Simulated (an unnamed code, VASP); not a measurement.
# Cross-check of ZrS2 between VASP and the unnamed code, part 2 of 2

Aim: how closely do two programs agree when they are given the same cell, functional and k mesh?  The cell comes out of the VASP series on this material, whose earlier steps may have relaxed, scaled or displaced it; both programs get it as it stands.

VASP 6.6.1 and the unnamed code.

So far. Step 4 (Side by side): The walks stopped with 0.00 GPa left in the unnamed code and 0.00 GPa in VASP; each walk ends within a tolerance, so the volume difference is uncertain by about these residues over the bulk modulus, most in soft cells.

**5. VASP: relaxation of cell and atoms, PBE**

Level of this step: PBE; plane waves and PAW (Zr_sv, S) (VASP).

The relaxed volume is the usual yardstick between codes: its relative difference is about their pressure difference at one cell divided by the bulk modulus. The cell compared in this pair holds 77.43 Å³, against 63.22 Å³ for the pair before.

Contents of INCAR:

```
SYSTEM = ZrS2
PREC = Accurate
ENCUT = 450
EDIFF = 1E-07
NELM = 100
ISMEAR = 0
SIGMA = 0.03
LREAL = .FALSE.
ALGO = Normal
GGA = PE
NBANDS = 18
LORBIT = 11
LWAVE = .FALSE.
LCHARG = .FALSE.
KPAR = 2
IBRION = 2
NSW = 50
ISIF = 3
EDIFFG = -0.002
```

Contents of POSCAR:

```
ZrS2
1.0
    3.6843846929      0.0000000000      0.0000000000
   -1.8421923465      3.1907707414      0.0000000000
    0.0000000000      0.0000000000      6.5861384161
Zr S
1 2
Direct
    0.0000000000      0.0000000000      0.0000000000
    0.3333333333      0.6666666667      0.2199977333
    0.6666666667      0.3333333333      0.7800022667
```

Contents of KPOINTS:

```
Automatic mesh
0
Gamma
10 10 6
0 0 0
```

The projector-augmented-wave data sets are Zr_sv and S (PBE family, release 64).

Started as:

```
$ mpirun -np 2 vasp_std
```

Numbers of over 12 decimals in the logs are rounded to 6 here.

Log:

```text
[banner, memory and clock lines left out]
running    2 mpi-ranks, on    1 nodes
[...]
LDA part: xc-table for (Slater+PW92), standard interpolation
 POSCAR, INCAR and KPOINTS ok, starting setup
[...]
entering main loop
       N       E                     dE             d eps       ncg     rms          rms(c)
DAV:   1     0.159016371546E+03    0.15902E+03   -0.10902E+04  2592   0.108E+03
DAV:   2    -0.137600282244E+02   -0.17278E+03   -0.16923E+03  3350   0.269E+02
DAV:   3    -0.233855054859E+02   -0.96255E+01   -0.95886E+01  4432   0.594E+01
DAV:   4    -0.236231633545E+02   -0.23766E+00   -0.23747E+00  3732   0.781E+00
[...]
DAV:  13    -0.214389052593E+02   -0.19817E-05   -0.16909E-06  3734   0.790E-03    0.156E-02
DAV:  14    -0.214389066139E+02   -0.13546E-05   -0.28485E-06  2884   0.117E-02    0.110E-03
DAV:  15    -0.214389066504E+02   -0.36463E-07   -0.11210E-07  2496   0.206E-03
   1 F= -.21438907E+02 E0= -.21438907E+02  d E =-.214389E+02
[... from here on, the cycles between the ionic steps are left out ...]
   2 F= -.21438911E+02 E0= -.21438911E+02  d E =-.457691E-05
   3 F= -.21438914E+02 E0= -.21438914E+02  d E =-.692791E-05
   4 F= -.21438916E+02 E0= -.21438916E+02  d E =-.271989E-05
  10 F= -.21438995E+02 E0= -.21438995E+02  d E =-.773951E-04
  11 F= -.21438986E+02 E0= -.21438986E+02  d E =-.689355E-04
  12 F= -.21439002E+02 E0= -.21439002E+02  d E =-.846986E-04
  13 F= -.21439006E+02 E0= -.21439006E+02  d E =-.338577E-05
  14 F= -.21439006E+02 E0= -.21439006E+02  d E =-.354838E-05
  15 F= -.21439006E+02 E0= -.21439006E+02  d E =-.338821E-05
  16 F= -.21439006E+02 E0= -.21439006E+02  d E =-.338862E-05
  17 F= -.21439004E+02 E0= -.21439004E+02  d E =-.228724E-05
  18 F= -.21439005E+02 E0= -.21439005E+02  d E =-.321632E-05
  19 F= -.21439006E+02 E0= -.21439006E+02  d E =-.344961E-05
  20 F= -.21439006E+02 E0= -.21439006E+02  d E =-.350149E-05
  21 F= -.21439007E+02 E0= -.21439007E+02  d E =-.128512E-05
 trial-energy change:   -0.000001  1 .order   -0.000002   -0.000002   -0.000001
 step:   1.2365(harm=  1.2365)  dis= 0.00001  next Energy=   -21.439007 (dE=-0.180E-05)
 reached required accuracy - stopping structural energy minimisation
```

Hardware: 2 MPI ranks of AMD EPYC 9R45 (Zen 5), shared host.

From OUTCAR (step 5):

```text
  Total       -0.0030479     -0.0030479      0.0027231      0.0000000     -0.0000000     -0.0000000
  in kB       -0.0623950     -0.0623950      0.0557456      0.0000000     -0.0000000     -0.0000000
  external PRESSURE =      -0.0230148 kB  Pullay stress =       0.0000000 kB

 POSITION                                       TOTAL-FORCE (eV/Angst)
 -----------------------------------------------------------------------------------
      0.00000      0.00000      0.00000        -0.000000      0.000000      0.000000
     -0.00000      2.12710      1.44905         0.000000     -0.000000      0.000856
      1.84212      1.06355      5.20885        -0.000000      0.000000     -0.000856
 -----------------------------------------------------------------------------------
    total drift:                               -0.000000     -0.000000     -0.000000

  FREE ENERGIE OF THE ION-ELECTRON SYSTEM (eV)
  ---------------------------------------------------
  free  energy   TOTEN  =       -21.4390069682 eV

  energy  without entropy=      -21.4390069682  energy(sigma->0) =      -21.43900697

[... 2 parts as in an earlier step ...]

[... 2 further parts left out ...]
[key lines of the parts left out:]
E-fermi :   3.2893
```

**6. The unnamed code: relaxation of cell and atoms, PBE**

The same cell, functional, mesh and smearing now go to the unnamed code, which takes its cutoff from its data sets.

The cell comes out of the VASP series on this material, whose earlier steps may have relaxed, scaled or displaced it; both programs get it as it stands.

Contents of input.yaml:

```yaml
crystal:
  lattice:
    - [3.6843846929, 0.0, 0.0]
    - [-1.8421923465, 3.1907707414, 0.0]
    - [0.0, 0.0, 6.5861384161]
  atoms:
    - { symbol: Zr, position: [0.0, 0.0, 0.0] }
    - { symbol: S, position: [0.3333333333, 0.6666666667, 0.2199977333] }
    - { symbol: S, position: [0.6666666667, 0.3333333333, 0.7800022667] }
hamiltonian:
  xc: pbe
  pseudopotentials: { kind: paw }
kpoints:
  mp_grid: { grid: [10, 10, 6] }
scf:
  occupations: { method: gaussian, width: 0.03 }
relax:
  f_tol: 0.01
  max_steps: 60
  cell: { stress_tol: 0.05 }
output:
  forces: true
  stress: true
  write_density: true
  write_potential: true
  elf: true
  volumetric_format: npy
```

Started as:

```
$ dft run input.yaml --threads 4 --pin off --max-ram 9216MiB --backend cpu --events-out ev --progress --plain --runs-dir out
```

Log:

```text
[...]
Crystal: 3 atoms, lattice volume = 77.427 Å³
Basis set: ecut = 420 eV, 1535 PW (Γ), exchange–correlation on 50×50×90 points (8 copies of the dense FFT grid, shifted against one another)
Bands: 16, of which v1, the nominal top of the filled ones, is band 12 counted from 1 (11 counted from 0)
Symmetry: 12 space group operations
[...]
k-points: 72 of 600
[...]
--- Relaxed structure (1 steps of the walk, 1 accepted, 1 SCFs on fresh bases) ---
[...]
cell:  # Å, volume = 77.4268 Å³
    - [3.684385, 2.8867455125901743e-11, 0.0]
    - [-1.842192, 3.190771, 0.0]
    - [0.0, 0.0, 6.5861384161]
  atoms:
    - { symbol: Zr, position: [0.0, 0.0, 0.0] }
    - { symbol: S, position: [0.333333, 0.666667, 0.2199977333] }
    - { symbol: S, position: [0.666667, 0.333333, 0.7800022667] }
[key lines of the parts left out:]
SCF converged after 5 iterations
Free energy (F): -5992.652978 eV
Fermi energy:    5.879699 eV
P = ⅓ Tr σ = 0.0347 GPa (0.347 kbar)
```

The job ended after 3 s (4 threads of Arm Neoverse V2, shared host; peak memory 0.42 GiB).

**7. Side by side**

What differs besides the data sets and the points named for the pairs above, as far as they apply: VASP leaves aspherical gradient terms in its spheres out (LASPH is not set), the unnamed code keeps them. Total energies have different zeros and are not compared.

Compared:

| quantity | unnamed code | VASP | difference |
| --- | --- | --- | --- |
| volume (Å³) | 77.43 | 78.26 | -1.07 % |
| edge a after relaxation, in the typed setting (Å) | 3.684 | 3.684 | +0.01 % |
| edge c after relaxation, in the typed setting (Å) | 6.586 | 6.658 | -1.08 % |

The walks stopped with 0.03 GPa left in the unnamed code and 0.00 GPa in VASP; each walk ends within a tolerance, so the volume difference is uncertain by about these residues over the bulk modulus, most in soft cells.

**8. Outcome**

```yaml
difference_in_edge_c_after_relaxation_in_the_typed_setting_relaxation_of_cell_and_atoms_lda: 0.064 %
difference_in_edge_c_after_relaxation_in_the_typed_setting_relaxation_of_cell_and_atoms_pbe: -1.1 %
```

The difference in edge c after relaxation, in the typed setting is -1.1 % (relaxation of cell and atoms, PBE), within the 1.2 % picked in this series as the mark of a large difference, as far as the stopping tolerances let one tell. Differences of this kind measure data sets and numerical settings, not the functional's error against experiment.

[Lines on the potential files, build, host, timing and source positions are cut from VASP's logs without a mark.]

[Logs are printed without paths, hosts, clocks, repeated set-up lines and the standing remarks that a program may print on its own settings, such as how far it seeks lower states.]

[Hosts, paths, dates, database ids (printed as entryN), source tags and the programs' standing remarks are cut or masked in the printed files.]
